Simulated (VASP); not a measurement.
# TiO2 (Anatase): the relaxed cell at several levels, part 3 of 4

How close do the usual functionals, with and without dispersion, come to the cell of TiO2 (Anatase)? The start is a cell from a database of measured crystal structures.

VASP 6.6.1, plane waves and PAW; the level of theory is named at each step.

So far. Step 3 (Relaxation with PBEsol): It ends at 11.35 Å³/atom, -0.1 % from the start, with -0.01 GPa left. The conventional cell has a = 3.773 and c = 9.564 Å. Step 4 (Relaxation with PBE): It ends at 11.70 Å³/atom, +3.1 % from the start, with 0.01 GPa left. The conventional cell has a = 3.803 and c = 9.712 Å.

**5. Relaxation with r2SCAN**

This step: r2SCAN; plane waves and PAW (Ti_sv, O) (VASP 6.6.1).

r2SCAN adds the kinetic-energy density, costs more than a GGA and is run with LASPH.

INCAR

```
SYSTEM = TiO2
PREC = Accurate
ENCUT = 560
EDIFF = 1E-06
NELM = 100
ISMEAR = -1
SIGMA = 0.05
LREAL = .FALSE.
ALGO = Normal
METAGGA = R2SCAN
LASPH = .TRUE.
NBANDS = 30
LORBIT = 11
LWAVE = .FALSE.
LCHARG = .FALSE.
KPAR = 4
IBRION = 2
NSW = 60
ISIF = 3
EDIFFG = -0.01
```

POSCAR

```
TiO2
1.0
   -1.8921000000      1.8921000000      4.7573000000
    1.8921000000     -1.8921000000      4.7573000000
    1.8921000000      1.8921000000     -4.7573000000
Ti O
2 4
Direct
    0.0000000000      0.0000000000      0.0000000000
    0.7500000000      0.2500000000      0.5000000000
    0.2081000000      0.2081000000      0.0000000000
    0.9581000000      0.4581000000      0.5000000000
    0.5419000000      0.0419000000      0.5000000000
    0.7919000000      0.7919000000      0.0000000000
```

KPOINTS

```
Automatic mesh
0
Gamma
7 7 7
0 0 0
```

The projector-augmented-wave data sets are Ti_sv and O (PBE family, release 64).

Command:

```bash
> mpirun -np 4 vasp_std
```

Output:

```text
[banner, memory and clock lines left out]
running    4 mpi-ranks, on    1 nodes
[...]
[... a notice as in an earlier step ...]

 LDA part: xc-table for (None), standard interpolation
 POSCAR, INCAR and KPOINTS ok, starting setup
[...]
entering main loop
       N       E                     dE             d eps       ncg     rms          rms(c)
DAV:   1     0.694205540198E+03    0.69421E+03   -0.26145E+04  2400   0.200E+03
DAV:   2     0.184841393143E+02   -0.67572E+03   -0.64345E+03  2626   0.581E+02
DAV:   3    -0.958607239962E+02   -0.11434E+03   -0.11176E+03  3528   0.218E+02
DAV:   4    -0.101640665839E+03   -0.57799E+01   -0.57713E+01  3562   0.485E+01
[...]
DAV:  13    -0.698605199883E+02    0.64345E-04   -0.75002E-04  3398   0.206E-01    0.218E-02
DAV:  14    -0.698605134895E+02    0.64988E-05   -0.35308E-05  2942   0.466E-02    0.105E-02
DAV:  15    -0.698605132629E+02    0.22662E-06   -0.58985E-06  2998   0.216E-02
   1 F= -.69860513E+02 E0= -.69860513E+02  d E =-.698605E+02
[... from here on, the cycles between the ionic steps are left out ...]
   2 F= -.69857766E+02 E0= -.69857766E+02  d E =0.274752E-02
   3 F= -.69863162E+02 E0= -.69863162E+02  d E =-.264882E-02
   4 F= -.69863162E+02 E0= -.69863162E+02  d E =-.264866E-02
   5 F= -.69863364E+02 E0= -.69863364E+02  d E =-.202210E-03
   6 F= -.69863698E+02 E0= -.69863698E+02  d E =-.535685E-03
   7 F= -.69863717E+02 E0= -.69863717E+02  d E =-.555156E-03
   8 F= -.69863815E+02 E0= -.69863815E+02  d E =-.977983E-04
 trial-energy change:   -0.000098  1 .order   -0.000110   -0.000210   -0.000011
 step:   0.8617(harm=  0.8332)  dis= 0.00066  next Energy=   -69.863815 (dE=-0.983E-04)
 reached required accuracy - stopping structural energy minimisation
```

The job ended after 6.2 min (4 MPI ranks of Intel Xeon 6975P-C (Granite Rapids), shared host; peak memory 1.3 GiB; 25 min of CPU time).

OUTCAR, selected parts (step 5):

```text
  Total       -0.0074638     -0.0074638      0.0056348      0.0000000      0.0000000      0.0000000
  in kB       -0.1740167     -0.1740167      0.1313744      0.0000000      0.0000000      0.0000000
  external PRESSURE =      -0.0722196 kB  Pullay stress =       0.0000000 kB

 POSITION                                       TOTAL-FORCE (eV/Angst)
 -----------------------------------------------------------------------------------
     -0.00000      0.00000      0.00000        -0.000000     -0.000000     -0.000000
      0.00000      1.89320      2.39659        -0.000000     -0.000000     -0.000000
      0.00000      0.00000      1.98831         0.000000      0.000000      0.002907
      0.00000      1.89320      4.38490         0.000000      0.000000      0.002907
     -0.00000      1.89320      0.40829         0.000000      0.000000     -0.002907
      0.00000      0.00000      7.59807        -0.000000     -0.000000     -0.002907
 -----------------------------------------------------------------------------------
    total drift:                               -0.000000     -0.000000      0.000000

  FREE ENERGIE OF THE ION-ELECTRON SYSTEM (eV)
  ---------------------------------------------------
  free  energy   TOTEN  =       -69.8638148767 eV

  energy  without entropy=      -69.8638148767  energy(sigma->0) =      -69.86381488

[... 2 parts as in an earlier step ...]

[... 2 further parts left out ...]
[key lines of the parts left out:]
E-fermi :   4.1709
```

The steps of the relaxation:

```
step  energy less that of the first step (eV)  largest force (eV/Å)  pressure (GPa)  volume (Å³)
   1                                   0.0000                0.0378            1.67        68.13
   2                                   0.0027                0.1256           -2.28        69.30
   3                                  -0.0026                0.0310            0.02        68.60
   4                                  -0.0026                0.0324            0.00        68.61
   5                                  -0.0029                0.0222           -0.02        68.64
   6                                  -0.0032                0.0052           -0.04        68.72
   7                                  -0.0032                0.0159           -0.08        68.74
   8                                  -0.0033                0.0029           -0.01        68.72
```

```
conventional cell, symmetrised  before  after  change
                         a (Å)   3.784  3.786  +0.1 %
                         b (Å)   3.784  3.786  +0.1 %
                         c (Å)   9.515  9.586  +0.8 %
              volume (Å³/atom)   11.35  11.45  +0.9 %
```

Final coordinates:

```xyz
6
Lattice="-1.8932 1.8932 4.7932 1.8932 -1.8932 4.7932 1.8932 1.8932 -4.7932" Properties=species:S:1:pos:R:3 pbc="T T T"
Ti    0.0000    0.0000    0.0000
Ti    0.0000    1.8932    2.3966
O     0.0000    0.0000    1.9883
O     0.0000    1.8932    4.3849
O     0.0000    1.8932    0.4083
O     0.0000    0.0000    7.5981
```

It ends at 11.45 Å³/atom, +0.9 % from the start, with -0.01 GPa left. The conventional cell has a = 3.786 and c = 9.586 Å.

**6. Relaxation with PBE + D3(BJ)**

This step: PBE with D3(BJ); plane waves and PAW (Ti_sv, O) (VASP 6.6.1).

A dispersion term adds the long-range attraction that semilocal functionals lack. D3 with Becke-Johnson damping keeps a finite attraction at short range.

INCAR, as its differences from that of step 5:

```diff
@@ -9,5 +9,6 @@
 ALGO = Normal
-METAGGA = R2SCAN
+GGA = PE
+IVDW = 12
+NBANDS = 30
 LASPH = .TRUE.
-NBANDS = 30
 LORBIT = 11
```

POSCAR is that of step 5.

KPOINTS is that of step 5.

Command:

```bash
> mpirun -np 4 vasp_std
```

Output:

```text
[... set-up lines as in an earlier step ...]
 entering main loop
       N       E                     dE             d eps       ncg     rms          rms(c)
[... 16 cycles as in an earlier step ...]
   1 F= -.55184406E+02 E0= -.55184406E+02  d E =-.551844E+02
[...]
2 F= -.55179925E+02 E0= -.55179925E+02  d E =0.448052E-02
[...]
3 F= -.55190588E+02 E0= -.55190588E+02  d E =-.618179E-02
[...]
4 F= -.55190585E+02 E0= -.55190585E+02  d E =-.617908E-02
[...]
5 F= -.55190636E+02 E0= -.55190636E+02  d E =-.507561E-04
 trial-energy change:   -0.000051  1 .order   -0.000055   -0.000087   -0.000022
 step:   1.1889(harm=  1.1889)  dis= 0.00014  next Energy=   -55.190644 (dE=-0.588E-04)
 reached required accuracy - stopping structural energy minimisation
```

Elapsed: 78 s, on 4 MPI ranks; peak memory 1.3 GiB.

From OUTCAR (step 6):

```text
 Edisp (eV)   -1.34096

 Edisp (eV)   -1.34149

  Total       0.00434     0.00434     0.05829     0.00000    -0.00000     0.00000
  in kB       0.10119     0.10119     1.35767     0.00000    -0.00000     0.00000
  external pressure =        0.52 kB  Pullay stress =        0.00 kB

 POSITION                                       TOTAL-FORCE (eV/Angst)
 -----------------------------------------------------------------------------------
      0.00000      0.00000      0.00000        -0.000000     -0.000000      0.000000
     -0.00000      1.89633      2.39113        -0.000000     -0.000000      0.000000
      0.00000      0.00000      1.99319        -0.000000     -0.000000     -0.007069
      0.00000      1.89633      4.38432         0.000000      0.000000     -0.007069
     -0.00000      1.89633      0.39794         0.000000      0.000000      0.007069
      0.00000      0.00000      7.57134         0.000000      0.000000      0.007069
 -----------------------------------------------------------------------------------
    total drift:                                0.000000     -0.000000     -0.000000

  FREE ENERGIE OF THE ION-ELECTRON SYSTEM (eV)
  ---------------------------------------------------
  free  energy   TOTEN  =       -55.1906357730 eV

  energy  without entropy=      -55.1906357729  energy(sigma->0) =      -55.19063577

[... 2 parts as in an earlier step ...]

[... 2 further parts left out ...]
[key lines of the parts left out:]
E-fermi :   4.4449
```

It ends at 11.46 Å³/atom, +1.0 % from the start, with 0.05 GPa left. The conventional cell has a = 3.793 and c = 9.565 Å. Against plain PBE, the dispersion term moves a by -0.3 % and c by -1.5 %.

**7. Relaxation with r2SCAN + rVV10**

This step: r2SCAN with rVV10; plane waves and PAW (Ti_sv, O) (VASP 6.6.1).

LUSE_VDW switches on a nonlocal correlation term for dispersion.

INCAR, as its differences from that of step 6:

```diff
@@ -9,6 +9,9 @@
 ALGO = Normal
-GGA = PE
-IVDW = 12
+METAGGA = R2SCAN
+LUSE_VDW = .TRUE.
+IVDW_NL = 2
+BPARAM = 11.95
+CPARAM = 0.0093
+LASPH = .TRUE.
 NBANDS = 30
-LASPH = .TRUE.
 LORBIT = 11
```

POSCAR is that of step 6.

KPOINTS is that of step 6.

Command:

```bash
> mpirun -np 4 vasp_std
```

Output:

```text
[banner, memory and clock lines left out]
running    4 mpi-ranks, on    1 nodes
[...]
|                                                                             |
|               ----> ADVICE to this user running VASP <----                  |
|                                                                             |
|     You have switched on vdW-DFT.                                           |
|     This routine was written and supplied by Jiri Klimes. We recommend      |
|     that you carefully read and cite the following publications:            |
|       J. Klimes, D.R. Bowler, A. Michelides                                 |
|          J. Phys.: Cond Matt. 22 022201 (2010)                              |
|       J. Klimes, D.R. Bowler, A. Michelides                                 |
|          Phys. Rev. B. 83, 195131 (2011)                                    |
|     and references therein.                                                 |
|                                                                             |

[...]
Total rVV10 correction in eV:      1.2917151    48.0108851
DAV:  16    -0.685669642470E+02    0.56508E-06   -0.18207E-06  1716   0.114E-02
Total rVV10 correction in eV:      1.2917162    48.0108851
Total rVV10 correction in eV:      1.2917162    48.0108851
Total rVV10 correction in eV:      1.2917162    48.0108851
Total rVV10 correction in eV:      1.2917162    48.0108851
Total rVV10 correction in eV:      1.2917160    48.0108851
Total rVV10 correction in eV:      1.2917160    48.0108851
Total rVV10 correction in eV:      1.2917160    48.0108851
Total rVV10 correction in eV:      1.2917160    48.0108851
   1 F= -.68566964E+02 E0= -.68566964E+02  d E =-.685670E+02
[... from here on, the cycles between the ionic steps are left out ...]
   2 F= -.68566673E+02 E0= -.68566673E+02  d E =0.291335E-03
   3 F= -.68567443E+02 E0= -.68567443E+02  d E =-.478455E-03
   4 F= -.68567443E+02 E0= -.68567443E+02  d E =-.479113E-03
   5 F= -.68567246E+02 E0= -.68567246E+02  d E =-.281375E-03
   6 F= -.68567442E+02 E0= -.68567442E+02  d E =-.477265E-03
   7 F= -.68567467E+02 E0= -.68567467E+02  d E =-.256882E-04
 trial-energy change:   -0.000026  1 .order   -0.000026   -0.000090    0.000038
 step:   0.6256(harm=  0.6256)  dis= 0.00028  next Energy=   -68.567473 (dE=-0.316E-04)
 reached required accuracy - stopping structural energy minimisation
```

It took 12 min on 4 MPI ranks; peak memory 2.3 GiB.

Parts of OUTCAR (step 7):

```text
  Total        0.0217851      0.0217851     -0.0137914      0.0000000      0.0000000      0.0000000
  in kB        0.5115423      0.5115423     -0.3238400      0.0000000      0.0000000      0.0000000
  external PRESSURE =       0.2330816 kB  Pullay stress =       0.0000000 kB

 POSITION                                       TOTAL-FORCE (eV/Angst)
 -----------------------------------------------------------------------------------
      0.00000      0.00000      9.53222         0.000000      0.000000      0.000000
     -0.00000      1.89183      2.38305         0.000000      0.000000      0.000000
      0.00000      0.00000      1.98528         0.000000     -0.000000     -0.007666
      0.00000      1.89183      4.36834        -0.000000      0.000000     -0.007666
      0.00000      1.89183      0.39777        -0.000000      0.000000      0.007666
      0.00000      0.00000      7.54694         0.000000     -0.000000      0.007666
 -----------------------------------------------------------------------------------
    total drift:                               -0.000000     -0.000000      0.000000

  FREE ENERGIE OF THE ION-ELECTRON SYSTEM (eV)
  ---------------------------------------------------
  free  energy   TOTEN  =       -68.5674672003 eV

  energy  without entropy=      -68.5674672003  energy(sigma->0) =      -68.56746720

[... 2 parts as in an earlier step ...]

[... 2 further parts left out ...]
[key lines of the parts left out:]
E-fermi :   4.2621
```

It ends at 11.37 Å³/atom, +0.2 % from the start, with 0.02 GPa left. The conventional cell has a = 3.784 and c = 9.532 Å. Against plain r2SCAN, the dispersion term moves a by -0.1 % and c by -0.6 %.

**8. Relaxation with BLYP + D3(BJ)**

This step: BLYP with D3(BJ); plane waves and PAW (Ti_sv, O) (VASP 6.6.1).

BLYP comes from molecular chemistry and underbinds dense solids.

INCAR

```
SYSTEM = TiO2
PREC = Accurate
ENCUT = 560
EDIFF = 1E-06
NELM = 100
ISMEAR = -1
SIGMA = 0.05
LREAL = .FALSE.
ALGO = Normal
GGA = B5
ALDAX = 1
AGGAX = 1
AGGAC = 1
ALDAC = 0
IVDW = 12
VDW_S6 = 1
VDW_S8 = 2.6996
VDW_A1 = 0.4298
VDW_A2 = 4.2359
NBANDS = 30
LASPH = .TRUE.
LORBIT = 11
LWAVE = .FALSE.
LCHARG = .FALSE.
KPAR = 4
IBRION = 2
NSW = 60
ISIF = 3
EDIFFG = -0.01
```

POSCAR is that of step 7.

KPOINTS is that of step 7.

Command:

```bash
> mpirun -np 4 vasp_std
```

Output:

```text
[banner, memory and clock lines left out]
running    4 mpi-ranks, on    1 nodes
[...]
[... a notice as in an earlier step ...]

 LDA part: xc-table for (Slater(with rela. corr.)+VWN5), standard interpolation
 POSCAR, INCAR and KPOINTS ok, starting setup
[...]
entering main loop
       N       E                     dE             d eps       ncg     rms          rms(c)
DAV:   1     0.704085664773E+03    0.70409E+03   -0.25895E+04  2400   0.197E+03
DAV:   2     0.436463035049E+02   -0.66044E+03   -0.62824E+03  2700   0.566E+02
DAV:   3    -0.651228086864E+02   -0.10877E+03   -0.10627E+03  3432   0.211E+02
DAV:   4    -0.701672699398E+02   -0.50445E+01   -0.50389E+01  3570   0.462E+01
[...]
DAV:  12    -0.516424082368E+02    0.85744E-04   -0.32546E-04  2842   0.222E-01    0.204E-02
DAV:  13    -0.516424133986E+02   -0.51618E-05   -0.25639E-05  3656   0.391E-02    0.108E-02
DAV:  14    -0.516424138404E+02   -0.44174E-06   -0.84144E-06  2772   0.311E-02
   1 F= -.54587278E+02 E0= -.54587278E+02  d E =-.545873E+02
[... from here on, the cycles between the ionic steps are left out ...]
   2 F= -.54577782E+02 E0= -.54577782E+02  d E =0.949561E-02
   3 F= -.54601989E+02 E0= -.54601989E+02  d E =-.147108E-01
   4 F= -.54601987E+02 E0= -.54601987E+02  d E =-.147093E-01
   5 F= -.54602105E+02 E0= -.54602105E+02  d E =-.117471E-03
 trial-energy change:   -0.000117  1 .order   -0.000160   -0.000278   -0.000042
 step:   1.0430(harm=  1.0430)  dis= 0.00153  next Energy=   -54.602151 (dE=-0.164E-03)
 reached required accuracy - stopping structural energy minimisation
```

The job ended after 1.9 min (4 MPI ranks; peak memory 1.3 GiB).

OUTCAR, selected parts (step 8):

```text
 Edisp (eV)   -2.89626

 Edisp (eV)   -2.89979

  Total      -0.00407    -0.00407    -0.00948     0.00000     0.00000     0.00000
  in kB      -0.09429    -0.09429    -0.21995     0.00000     0.00000     0.00000
  external pressure =       -0.14 kB  Pullay stress =        0.00 kB

 POSITION                                       TOTAL-FORCE (eV/Angst)
 -----------------------------------------------------------------------------------
      1.89840      1.89840     -4.79263         0.000000      0.000000      0.000000
      0.00000      1.89840      2.39632         0.000000      0.000000     -0.000000
      0.00000      0.00000      2.00111        -0.000000      0.000000      0.007548
      0.00000      1.89840      4.39742         0.000000     -0.000000      0.007548
      0.00000      1.89840      0.39521         0.000000     -0.000000     -0.007548
      0.00000      0.00000      7.58416        -0.000000      0.000000     -0.007548
 -----------------------------------------------------------------------------------
    total drift:                               -0.000000      0.000000      0.000000

  FREE ENERGIE OF THE ION-ELECTRON SYSTEM (eV)
  ---------------------------------------------------
  free  energy   TOTEN  =       -54.6021047618 eV

  energy  without entropy=      -54.6021047617  energy(sigma->0) =      -54.60210476

[... 2 parts as in an earlier step ...]

[... 2 further parts left out ...]
[key lines of the parts left out:]
E-fermi :   4.6169
```

It ends at 11.51 Å³/atom, +1.4 % from the start, with -0.01 GPa left. The conventional cell has a = 3.797 and c = 9.585 Å.

[end of part 3 of 4]

[Lines on the potential files, build, host, timing and source positions are cut from VASP's logs without a mark.]

[Logs are printed without paths, hosts, clocks, repeated set-up lines and the standing remarks that a program may print on its own settings, such as how far it seeks lower states.]

[Hosts, paths, dates, database ids (printed as entryN), source tags and the programs' standing remarks are cut or masked in the printed files.]

[A measured line is paired with the nearest computed mode of its activity, which favours agreement.]

[In band tables of VASP the shares of atoms and orbitals are scaled to a sum of 1 inside the atoms' spheres.]
